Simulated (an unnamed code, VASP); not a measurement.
# GaCo in two plane-wave programs

Wanted: the spread between two codes on one cell, functional and k mesh. Of the first pair: The cell is taken from a series of runs on this material, whose earlier steps may have relaxed, scaled, displaced or heated it; both programs get it as it stands.

Program: the unnamed code. Level of theory: plane waves, with VASP 6.6.1 beside it; PBE. Results are calculated unless marked as measured.

## (1) Set-up

It takes space group Pm-3m (No. 221, cubic). Conventional cell: a = 2.882 Å, b = 2.882 Å, c = 2.882 Å, α = 90.00°, β = 90.00°, γ = 90.00°. Nearest to Ga lie 8 Co at 2.50 Å. Co has 8 Ga at 2.50 Å nearest. Farther neighbours are not listed.

## (2) the unnamed code: relaxation of cell and atoms, PBE

The unnamed code runs on its default PAW (the set named soft_2) files.

The relaxed volume is the usual yardstick between codes: in a stiff, nearly cubic crystal its relative difference is about their pressure difference at one cell divided by the bulk modulus.

input.yaml

```yaml
crystal:
  lattice:
    - [2.8817618887, 0.0, 0.0]
    - [0.0, 2.8817618887, 0.0]
    - [0.0, 0.0, 2.8817618887]
  atoms:
    - { symbol: Ga, position: [0.5, 0.5, 0.5], spin: -0.01 }
    - { symbol: Co, position: [0.0, 0.0, 0.0], spin: 0.18 }
kpoints:
  mp_grid: { grid: [16, 16, 16] }
hamiltonian:
  xc: pbe
scf:
  occupations: { method: gaussian, width: 0.15 }
  lower_state_search: "off"
output:
  forces: true
  stress: true
  eigenvalues: true
  populations: true
magnetization:
  spin_polarized: true
relax:
  adjacent_minimum: "off"
  f_tol: 0.001
  max_steps: 60
  cell: { stress_tol: 0.01 }
```

On the command line:

```
> dft run input.yaml --threads 8 --pin off --max-ram 16384MiB --backend cpu --events-out ev --progress --plain --runs-dir out
```

Numbers of over 12 decimals in the logs are rounded to 6 here.

The program printed:

```text
Engine: dft, aarch64-unknown-linux-gnu
Pseudopotentials: kind: paw
Pseudopotential: Ga, paw, valence charge 13, recommended cutoff 420 eV (normal), Ga.paw
Pseudopotential: Co, paw, valence charge 17, recommended cutoff 420 eV (normal), Co.paw
Functional definition: PBE
  parameter kappa = 0.804
  parameter beta = 0.066725
  exchange = pbe_x(kappa = kappa, mu = beta*pi^2/3)
  correlation = pbe_c(beta = beta)
Crystal: 2 atoms, lattice volume = 23.932 Å³
Basis set: ecut = 420 eV, 461 PW (Γ), exchange–correlation on 40×40×40 points (8 copies of the dense FFT grid, shifted against one another)
Bands: 20, of which v1, the nominal top of the filled ones, is band 15 counted from 1 (14 counted from 0)
Symmetry: 48 space group operations
Space group: Pm-3m (ITA 221), of the structure as read, at distance tolerance 2.9e-5 Å
Magnetic group: BNS 221.92 (UNI 1594), of the structure as read, at distance tolerance 2.9e-5 Å
k-points: 165 of 4096
Non-local potential: Ga, projectors of the file, l = 0: 2, l = 1: 2, l = 2: 3, l = 3: 1
Non-local potential: Co, projectors of the file, l = 0: 3, l = 1: 2, l = 2: 3, l = 3: 1
PAW form: soft (Blöchl's): semilocal exchange-correlation on the pseudo side does not see the compensation charge
PAW one-centre angular grid: Ga, 590 points (default); XC on 64 Gauss nodes
PAW one-centre angular grid: Co, 590 points (default); XC on 64 Gauss nodes
Initial density: superposition of atomic densities (chi_scale 0.1, normalization cell)
Starting moments: Σ|m| = 0.19 μB on 2 of 2 sites
Initial wavefunctions: pseudopotential atomic-orbital guess
Functional: x = pbe(κ = 0.804, μ = 0.219515), c = pbe(β = 0.066725)
SCF iter   1: F=—  HF=-8910.541313 eV  |F-HF|=—  |Δ(HF+E_count)|=         —  Δρ=8.05e-2 (↑7.00e-2 ↓8.05e-2)  dr2=5.29e0  dr2_m=7.41e-3  M=0.092 μB ∫|m|=0.108 μB  β_m=0.30  ethr=3.10e-3  ⟨swp⟩=4.9  Hψ=26641  notcnv=0
preconditioner: auto → none  [metal: Δε(μ)=0.006 eV  Ē_g=14.267 eV  σ=0.150 eV  W_gap=0.02  n_scr=6 (ndim 8)  ℏωp=35.6 eV  f_vac=0.000  D(μ)=1.26/eV (n_scr^D=18)  sad-step TF]
SCF iter   2: F=—  HF=-8909.934114 eV  |F-HF|=—  |Δ(HF+E_count)|=   6.07e-1  Δρ=3.39e-2 (↑3.39e-2 ↓2.92e-2)  dr2=4.86e-1  dr2_m=4.80e-3  M=0.082 μB ∫|m|=0.108 μB  β_m=0.30  ethr=3.10e-3  ⟨swp⟩=3.4  Hψ=14790  notcnv=0  defer=201
SCF iter   3: F=—  HF=-8909.752237 eV  |F-HF|=—  |Δ(HF+E_count)|=   1.82e-1  Δρ=1.61e-2 (↑1.61e-2 ↓1.52e-2)  dr2=1.53e-1  dr2_m=2.67e-3  M=0.081 μB ∫|m|=0.105 μB  β_m=0.30  ethr=1.62e-3  ⟨swp⟩=2.8  Hψ=11898  notcnv=0  defer=171
SCF iter   4: F=—  HF=-8909.683995 eV  |F-HF|=—  |Δ(HF+E_count)|=   6.82e-2  Δρ=6.89e-3 (↑6.89e-3 ↓4.63e-3)  dr2=8.09e-3  dr2_m=1.37e-3  M=0.080 μB ∫|m|=0.105 μB  β_m=0.30  ethr=5.11e-4  ⟨swp⟩=2.7  Hψ=12364  notcnv=0  defer=171
SCF iter   5: F=—  HF=-8909.688077 eV  |F-HF|=—  |Δ(HF+E_count)|=   4.08e-3  Δρ=4.54e-3 (↑4.54e-3 ↓2.10e-3)  dr2=5.32e-3  dr2_m=7.98e-4  M=0.079 μB ∫|m|=0.104 μB  β_m=0.30  ethr=2.70e-5  ⟨swp⟩=2.5  Hψ=12609  notcnv=0  defer=168
SCF iter   6: F=—  HF=-8909.689241 eV  |F-HF|=—  |Δ(HF+E_count)|=   1.16e-3  Δρ=2.00e-3 (↑2.00e-3 ↓1.13e-3)  dr2=3.71e-4  dr2_m=4.82e-4  M=0.078 μB ∫|m|=0.102 μB  β_m=0.30  ethr=1.77e-5  ⟨swp⟩=2.0  Hψ=11243  notcnv=0  defer=168
Mixer restart at iter 6: flushing history
spin-set hold released at iteration 6 (site moments contracting): the magnetisation degrees of freedom join the quasi-Newton model from the next iteration; the mixer history was flushed
SCF iter   7: F=—  HF=-8909.689193 eV  |F-HF|=—  |Δ(HF+E_count)|=   4.79e-5  Δρ=1.80e-3 (↑7.21e-4 ↓1.80e-3)  dr2=2.18e-4  dr2_m=2.97e-4  M=0.077 μB ∫|m|=0.101 μB  β_m=0.41  ethr=1.24e-6  ⟨swp⟩=2.5  Hψ=9107  notcnv=0  defer=169
SCF iter   8: F=—  HF=-8909.689287 eV  |F-HF|=—  |Δ(HF+E_count)|=   9.43e-5  Δρ=2.00e-3 (↑2.00e-3 ↓5.70e-4)  dr2=1.02e-3  dr2_m=1.53e-4  M=0.076 μB ∫|m|=0.100 μB  β_m=0.32  ethr=7.27e-7  ⟨swp⟩=2.0  Hψ=11517  notcnv=0  defer=168
SCF iter   9: F=—  HF=-8909.689204 eV  |F-HF|=—  |Δ(HF+E_count)|=   8.29e-5  Δρ=6.58e-4 (↑1.75e-4 ↓6.58e-4)  dr2=5.08e-5  dr2_m=3.59e-5  M=0.075 μB ∫|m|=0.098 μB  β_m=0.47  ethr=7.27e-7  ⟨swp⟩=2.0  Hψ=8524  notcnv=0  defer=168
[...]
SCF 2 converged in 8 iterations: F = -8909.689223 eV  dr2 = 6.41e-12
relax step   2: F+E_penalty+E_count = -8909.68922328 eV  Δ(F+E_penalty+E_count) = +9.145e-7 eV  max|allowed force component| = 1.578e-30 eV/Å  Δτ_max = 0.0000 Å  P = +0.005 GPa  Ω = 23.933 Å³  energy of the carried Pulay correction = -9.942e-7 eV  (8 SCF iters, dr2 threshold 5.32e-10 eV, accepted)
Initial wavefunctions: pseudopotential atomic-orbital guess (no wavefunctions were taken with the density)
[...]
SCF iter   1: F=—  HF=-8909.689223 eV  |F-HF|=—  |Δ(HF+E_count)|=         —  Δρ=3.78e-7 (↑3.78e-7 ↓2.79e-7)  dr2=8.54e-11  dr2_m=6.49e-13  M=0.057 μB ∫|m|=0.074 μB  β_m=0.30  ethr=1.09e-8  ⟨swp⟩=3.3  Hψ=47503  notcnv=0
eigensolver tolerance schedule: the retry pair's looser diagonalisation over-reported the residual by 38163.41 of it (diagonalisation noise at 0.15 of the residual, at the tolerance the schedule requests for it); recorded, not acted on — ethr = c·dr2/N_el stays at c = 1.0e-1
preconditioner: auto → none  [metal: Δε(μ)=0.014 eV  Ē_g=15.009 eV  σ=0.150 eV  W_gap=0.05  n_scr=6 (ndim 8)  ℏωp=35.6 eV  f_vac=0.000  D(μ)=1.28/eV (n_scr^D=18)]
SCF iter   2: F=—  HF=-8909.689223 eV  |F-HF|=—  |Δ(HF+E_count)|=  2.02e-10  Δρ=7.83e-7 (↑6.66e-7 ↓7.83e-7)  dr2=3.57e-10  dr2_m=8.00e-13  M=0.057 μB ∫|m|=0.074 μB  β_m=0.30  ethr=2.85e-13 (applied; sched 1.00e-12)  ⟨swp⟩=3.1  Hψ=15974  notcnv=0
SCF iter   3: F=—  HF=-8909.689223 eV  |F-HF|=—  |Δ(HF+E_count)|=  4.18e-11  Δρ=2.16e-7 (↑1.02e-7 ↓2.16e-7)  dr2=1.87e-11  dr2_m=7.87e-13  M=0.057 μB ∫|m|=0.074 μB  β_m=0.65  ethr=1.00e-12  ⟨swp⟩=1.1  Hψ=6619  notcnv=0
SCF iter   4: F=—  HF=-8909.689223 eV  |F-HF|=—  |Δ(HF+E_count)|=    0.00e0  Δρ=1.19e-7 (↑1.19e-7 ↓1.60e-8)  dr2=2.11e-12  dr2_m=8.36e-13  M=0.057 μB ∫|m|=0.074 μB  β_m=0.82  ethr=6.24e-14 (applied; sched 1.00e-12)  ⟨swp⟩=2.0  Hψ=7675  notcnv=0
SCF iter   5: F=—  HF=-8909.689223 eV  |F-HF|=—  |Δ(HF+E_count)|=  3.64e-12  Δρ=2.30e-7 (↑2.30e-7 ↓1.32e-7)  dr2=2.63e-11  dr2_m=8.35e-13  M=0.057 μB ∫|m|=0.074 μB  β_m=0.91  ethr=1.00e-12  ⟨swp⟩=4.8  Hψ=23445  notcnv=0  recentre
SCF iter   6: F=—  HF=-8909.689223 eV  |F-HF|=—  |Δ(HF+E_count)|=  7.28e-12  Δρ=3.38e-7 (↑3.38e-7 ↓2.43e-7)  dr2=6.77e-11  dr2_m=6.66e-13  M=0.057 μB ∫|m|=0.074 μB  β_m=0.96  ethr=8.78e-14 (applied; sched 1.00e-12)  ⟨swp⟩=1.9  Hψ=8413  notcnv=0
SCF iter   7: F=—  HF=-8909.689223 eV  |F-HF|=—  |Δ(HF+E_count)|=  3.78e-10  Δρ=1.83e-6 (↑1.83e-6 ↓1.83e-6)  dr2=2.77e-9  dr2_m=9.31e-14  M=0.057 μB ∫|m|=0.074 μB  β_m=0.98  ethr=2.26e-13 (applied; sched 1.00e-12)  ⟨swp⟩=2.1  Hψ=11014  notcnv=0  recentre
SCF iter   8: F=—  HF=-8909.689223 eV  |F-HF|=—  |Δ(HF+E_count)|=  3.49e-10  Δρ=5.89e-7 (↑5.86e-7 ↓5.89e-7)  dr2=2.77e-10  dr2_m=7.84e-15  M=0.057 μB ∫|m|=0.074 μB  β_m=0.99  ethr=1.00e-12  ⟨swp⟩=2.0  Hψ=8300  notcnv=0
SCF iter   9: F=—  HF=-8909.689223 eV  |F-HF|=—  |Δ(HF+E_count)|=  4.00e-11  Δρ=7.44e-8 (↑7.44e-8 ↓6.21e-8)  dr2=3.84e-12  dr2_m=1.19e-14  M=0.057 μB ∫|m|=0.074 μB  β_m=0.99  ethr=9.23e-13 (applied; sched 1.00e-12)  ⟨swp⟩=1.3  Hψ=6712  notcnv=0
SCF iter  10: F=-8909.689223 eV  HF=-8909.689223 eV  |F-HF|=1.82e-12  |Δ(HF+E_count)|=  1.82e-12  Δρ=1.11e-8 (↑6.80e-9 ↓1.11e-8)  dr2=3.46e-14  dr2_m=1.50e-15  M=0.057 μB ∫|m|=0.074 μB  ethr=1.00e-12  ⟨swp⟩=3.1  Hψ=24973  notcnv=0
SCF 3 converged in 10 iterations: F = -8909.689223 eV  dr2 = 3.46e-14
relax step   3: F+E_penalty+E_count = -8909.68922328 eV  Δ(F+E_penalty+E_count) = -1.091e-11 eV  max|allowed force component| = 1.183e-30 eV/Å  Δτ_max = 0.0000 Å  P = +0.005 GPa  Ω = 23.933 Å³  stress off target by 5.32e-3 GPa  SCF on the basis re-selected at this cell (its energy is not comparable with the rows above)  (10 SCF iters)
basis re-selected at this cell: Δ(F+E_penalty+E_count) = -1.091e-11 eV, ΔP = +0.000 GPa vs the last step (what re-selecting the basis moved, of the pressure what is left beyond the Pulay correction that the steps carried, after the strain that the cell walked since its last selection, with what the two solves' SCF thresholds leave and, on support functions, any second-order correction that the steps lacked; it is no  [...]
SCF converged after 10 iterations
Magnetization: 0.0573 μB (15.0287 up, 14.9713 down)
Absolute magnetization: 0.0737 μB (∫|ρ↑−ρ↓|, with the PAW one-centre terms)
Spin contamination: 0.0008 ħ² per cell (⟨S²⟩ above its minimum at these occupations)
Per-site moments (μB) at R_I (Å): [(-0.00236325, 1.029486), (0.065205, 1.029486)]
Free energy (F): -8909.689223 eV
Harris-Foulkes:  -8909.689223 eV  (|F-HF|=1.82e-12)
Internal energy: -8909.674834 eV  (E = F + TS)
E sigma→0 (E₀):  -8909.682029 eV
Entropy (-TS):   -0.014389 eV (-7.194 meV/atom)
Fermi energy:    16.825983 eV
--- Per-component energies (eV) ---
  E_band       = -218.493023
  E_kinetic    = 573.271360
  E_local      = -4492.004864  (includes V_loc(G=0)·N_el)
  E_nonlocal   = 884.664733
  E_hartree    = 1993.902688
  E_xc         = -228.878775
  E_vxc        = -264.408417  (∫ρ·V_xc dr)
  E_paw        = -3508.489033  (= ΣΔE_a)
  E_vpaw       = -907.821201  (= ΣTr[D̂ρ^β])
  E_aug_tail   = -0.000022  (compensation charges beyond the density's cutoff)
  E_ewald      = -4132.140921
  E_smearing   = -0.014389  (= −TS)
  E_closure    = 0.000000  (closes the sum)
  Σ components = -8909.689223   (vs F -8909.689223, Δ=0.00e0)
--- Forces (eV/Å), atoms counted from 1 ---
  atom   1  Ga    -0.00000000     0.00000000    -0.00000000
  atom   2  Co     0.00000000     0.00000000     0.00000000
  max |Σ_I F_I| component: 1.84e-30 eV/Å
--- Stress (GPa, compression-positive) ---
        0.005319      -0.000000       0.000000
       -0.000000       0.005319       0.000000
        0.000000       0.000000       0.005319
  P = ⅓ Tr σ = 0.0053 GPa (0.053 kbar)
--- Band table (eV; the first three rows and the last of 330) ---
  k-point 0 ↑: bands = [... 11 lower, 14.2486, 16.0866, 16.0866, 16.0866, 21.9916, 21.9916, 21.9916, 27.7745, ... 1 higher]
  k-point 1 ↑: bands = [... 11 lower, 14.2568, 16.0362, 16.0362, 16.0869, 21.4014, 22.1228, 22.1228, 27.7878, ... 1 higher]
  k-point 2 ↑: bands = [... 11 lower, 14.2803, 15.9003, 15.9003, 16.0876, 20.1523, 22.5010, 22.5010, 27.8277, ... 1 higher]
  k-point 164 ↓: bands = [... 11 lower, 12.7555, 16.6947, 16.6947, 17.4508, 20.6300, 20.6300, 20.6300, 21.6117, ... 1 higher]
--- Relaxed structure (2 steps of the walk, 2 accepted, 1 SCFs on fresh bases) ---
  F+E_penalty+E_count = -8909.68922328 eV   max|allowed force component| = 1.183e-30 eV/Å   (the final SCF, on the basis selected at the relaxed cell)
  cell:  # Å, volume = 23.9330 Å³
    - [2.881814, 0, 0.0]
    - [0, 2.881814, 0]
    - [0.0, 0, 2.881814]
  atoms:
    - { symbol: Ga, position: [0.5, 0.5, 0.5] }
    - { symbol: Co, position: [0.0, 0, 0] }
--- Löwdin populations: 2 sites ---
  site symbol       q [e]    m [muB]
     0     Ga     13.3877    -0.0047
     1     Co     16.4852     0.0640
  spilling = 0.004237 (of n_electrons = 30.000000)
```

The job ended after 6.5 s (8 threads of Arm Neoverse V1, shared host; peak memory 0.48 GiB).

Reading the cycles: dr2 is the Hartree energy of the density residual (eV), the measure of convergence; HF is the Harris–Foulkes estimate of the energy, which meets the free energy F at convergence.

(Continued in part 2 of 3.)

[Lines on the potential files, build, host, timing and source positions are cut from VASP's logs without a mark.]

[Logs are printed without paths, hosts, clocks, repeated set-up lines and the standing remarks that a program may print on its own settings, such as how far it seeks lower states.]

[Hosts, paths, dates, database ids (printed as entryN), source tags and the programs' standing remarks are cut or masked in the printed files.]

[VASP runs that did not converge can be left out without a line of their own.]
